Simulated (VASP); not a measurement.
# Si (P6_3/mmc) in VASP: notebook, part 3 of 3

VASP 6.6.1. The steps go on from the part before.

**6. Single point, r2SCAN**

This run uses another cell than the first one, of 20.16 Å³/atom, 1.136 times its volume.

Contents of POSCAR:

```
Si
1.0
    3.8319083588      0.0000000000      0.0000000000
   -1.9159541794      3.3185299837      0.0000000000
    0.0000000000      0.0000000000      6.3418199058
Si
4
Direct
    0.3333333333      0.6666666667      0.0630908783
    0.6666666667      0.3333333333      0.5630908783
    0.3333333333      0.6666666667      0.4369091217
    0.6666666667      0.3333333333      0.9369091217
```

Contents of INCAR.step1:

```
PREC = Accurate
ENCUT = 520
ISMEAR = 0
SIGMA = 0.02
LREAL = False
LASPH = True
NELM = 60
NBANDS = 16
GGA = PE
ALGO = Normal
EDIFF = 1E-4
LWAVE = True
LCHARG = False
```

Contents of INCAR.step2:

```
PREC = Accurate
ENCUT = 520
EDIFF = 1E-7
ISMEAR = 0
SIGMA = 0.02
LREAL = False
LASPH = True
NELM = 60
ALGO = Normal
ISIF = 2
LWAVE = False
LCHARG = True
METAGGA = R2SCAN
LMIXTAU = True
LELF = True
LVHAR = True
NBANDS = 16
ISTART = 1
```

Contents of KPOINTS:

```
regular mesh
0
Gamma
  12 12 6
```

Potentials or basis: VASP PAW PBE potentials, release 64 (Si).

Launch:

```sh
$ cat potpaw_PBE.64/Si/POTCAR > POTCAR
$ cp INCAR.step1 INCAR
$ mpirun -np 1 vasp_std > vasp.out
$ cp INCAR.step2 INCAR
$ mpirun -np 1 vasp_std > vasp.out
```

OUTCAR:

```text
PREC = Accurate
   ENCUT = 520
   EDIFF = 1E-7
   ISMEAR = 0
   LREAL = False
   LASPH = True
   NELM = 60
   ISIF = 2
   METAGGA = R2SCAN
   ISTART = 1

 ion  position               nearest neighbor table
   1  0.333  0.667  0.063-   4 2.35   4 2.35   4 2.35   3 2.37
   2  0.667  0.333  0.563-   3 2.35   3 2.35   3 2.35   4 2.37
   3  0.333  0.667  0.437-   2 2.35   2 2.35   2 2.35   1 2.37
   4  0.667  0.333  0.937-   1 2.35   1 2.35   1 2.35   2 2.37

  LATTYP: Found a hexagonal cell.
 ALAT       =     3.8319083588
 C/A-ratio  =     1.6550030199

  Lattice vectors:

 A1 = (   3.8319083588,   0.0000000000,   0.0000000000)
 A2 = (  -1.9159541794,   3.3185299837,   0.0000000000)
 A3 = (   0.0000000000,   0.0000000000,   6.3418199058)

Analysis of symmetry for initial positions (statically):
=====================================================================
 Subroutine PRICEL returns:
 Original cell was already a primitive cell.

[... 169 lines left out ...]
  ext. energy  EPLUGINS =         0.00000000
  ---------------------------------------------------
  free energy    TOTEN  =       -35.04856232 eV

  energy without entropy =      -35.04856232  energy(sigma->0) =      -35.04856232

 E-fermi :   6.0317     XC(G=0):  -9.8234

 val. band max:        5.9383547473   @ k =   0.0000   0.0000   0.0000
 cond. band min:       6.5612249130   @ k =   0.5000  -0.0000   0.0000
 fundamental gap:      0.6228701657
 Fermi energy:         6.0316706280

 k-point     1 :       0.0000    0.0000    0.0000
  band No.  band energies     occupation
      1      -6.8234      2.00000
      2      -4.4327      2.00000
      3      -1.5851      2.00000
      4       4.3356      2.00000
      5       4.3356      2.00000
      6       5.5569      2.00000
[... 433 lines left out ...]
      3      -1.3734      2.00000
      4       1.0316      2.00000
      5       1.1549      2.00000
      6       3.0851      2.00000
[... 8 lines left out ...]
     15      13.5389      0.00000
     16      13.6656      0.00000

 [... further k-points ...]
[... 5 lines left out ...]
  --------------------------------------------------------------------------------------
  -------------------------------------------------------------------------------------
  Total       -0.1108118     -0.1108118     -0.1149492      0.0000000     -0.0000000      0.0000000
  in kB       -2.2015161     -2.2015161     -2.2837142      0.0000000     -0.0000000      0.0000000
  external PRESSURE =      -2.2289155 kB  Pullay stress =       0.0000000 kB

 VOLUME and BASIS-vectors are now :
 -----------------------------------------------------------------------------
  energy-cutoff  :      520.00
  volume of cell :       80.64
      direct lattice vectors                 reciprocal lattice vectors
     3.831908359  0.000000000  0.000000000     0.260966575  0.150669122  0.000000000
    -1.915954179  3.318529984  0.000000000     0.000000000  0.301338245  0.000000000
     0.000000000  0.000000000  6.341819906     0.000000000  0.000000000  0.157683443

 POSITION                                       TOTAL-FORCE (eV/Angst)
 -----------------------------------------------------------------------------------
     -0.00000      2.21235      0.40011        -0.000000      0.000000     -0.004027
      1.91595      1.10618      3.57102        -0.000000     -0.000000     -0.004027
     -0.00000      2.21235      2.77080         0.000000      0.000000      0.004027
      1.91595      1.10618      5.94171         0.000000     -0.000000      0.004027
 -----------------------------------------------------------------------------------
    total drift:                               -0.000000      0.000000     -0.000000

  FREE ENERGIE OF THE ION-ELECTRON SYSTEM (eV)
  ---------------------------------------------------
  free  energy   TOTEN  =       -35.0485623231 eV

  energy  without entropy=      -35.0485623231  energy(sigma->0) =      -35.04856232
```

OSZICAR.step1:

```text
N       E                     dE             d eps       ncg     rms          rms(c)
DAV:   1     0.268154031332E+02    0.26815E+02   -0.59729E+03  2432   0.819E+02
DAV:   2    -0.200708655823E+02   -0.46886E+02   -0.42177E+02  3296   0.122E+02
DAV:   3    -0.219869792224E+02   -0.19161E+01   -0.19004E+01  3320   0.229E+01
DAV:   4    -0.220088264099E+02   -0.21847E-01   -0.21843E-01  3000   0.316E+00
DAV:   5    -0.220092099056E+02   -0.38350E-03   -0.38346E-03  3360   0.395E-01    0.684E+00
DAV:   6    -0.217621917095E+02    0.24702E+00   -0.99220E-02  2864   0.149E+00    0.417E+00
DAV:   7    -0.216483560378E+02    0.11384E+00   -0.21031E-01  2960   0.227E+00    0.242E-01
DAV:   8    -0.216506503189E+02   -0.22943E-02   -0.15046E-02  3016   0.617E-01    0.107E-01
DAV:   9    -0.216511433619E+02   -0.49304E-03   -0.63883E-04  3272   0.146E-01    0.822E-02
DAV:  10    -0.216512665756E+02   -0.12321E-03   -0.13180E-04  2632   0.580E-02    0.123E-02
DAV:  11    -0.216512694529E+02   -0.28774E-05   -0.64916E-06  1648   0.152E-02
   1 F= -.21651269E+02 E0= -.21651269E+02  d E =-.434500E-21
```

Run time: 2.4 min. Hardware: 1 thread of Intel Xeon 6975P-C (Granite Rapids), shared host; peak memory 0.22 GiB.

What came out:

```
Free energy            : -35.0486 eV
Pressure               : -0.2 GPa
Largest force          : 0.004 eV/Å
Band gap on the k mesh : 0.62 eV, indirect (least direct gap 1.38 eV)
```

Forces in eV/Å, atoms in the order of the input:
```
Si   0.000  0.000 -0.004
Si   0.000  0.000 -0.004
Si   0.000  0.000  0.004
Si   0.000  0.000  0.004
```

Levels at points of the mesh, in eV from the valence-band top:
```tsv
k point	band 4	band 5	band 6	band 7	band 8	band 9	band 10	band 11	band 12	band 13
(0.00, 0.00, 0.00)	-1.60	-1.60	-0.38	0.00	0.00	1.38	2.17	2.17	2.55	4.08
(0.50, 0.00, 0.00)	-6.23	-4.86	-3.22	-3.10	-1.53	0.62	2.65	3.23	3.35	4.77
(0.00, 0.00, 0.50)	-4.40	-0.98	-0.98	-0.98	-0.98	2.15	2.15	3.21	3.21	3.21
(0.50, 0.00, 0.50)	-7.56	-2.58	-2.58	-2.55	-2.55	1.15	1.15	1.90	1.90	6.00
```

Caveat: the PAW data sets were made with another functional, which shifts forces and pressure a little.

**7. The runs side by side**

```tsv
cell	gap on the mesh (eV)	pressure (GPa)
a = 3.667, b = 3.667, c = 6.093 Å, angles 90.0, 90.0, 120.0°, 4 atoms	0.31	15.8
a = 3.710, b = 3.710, c = 6.157 Å, angles 90.0, 90.0, 120.0°, 4 atoms	0.40	10.8
a = 3.752, b = 3.752, c = 6.219 Å, angles 90.0, 90.0, 120.0°, 4 atoms	0.48	6.6
a = 3.792, b = 3.792, c = 6.283 Å, angles 90.0, 90.0, 120.0°, 4 atoms	0.56	2.9
a = 3.832, b = 3.832, c = 6.342 Å, angles 90.0, 90.0, 120.0°, 4 atoms	0.62	-0.2
```

Alike in all rows: task single point; level r2SCAN; potentials or basis VASP PAW PBE potentials, release 64 (Si); no spin polarisation; k mesh 12 × 12 × 6; cutoff (eV) 520; smearing gaussian 0.02 eV.

Caveats: the PAW data sets were made with another functional, which shifts forces and pressure a little.

Absolute energies hang on the potentials; compare differences alone.
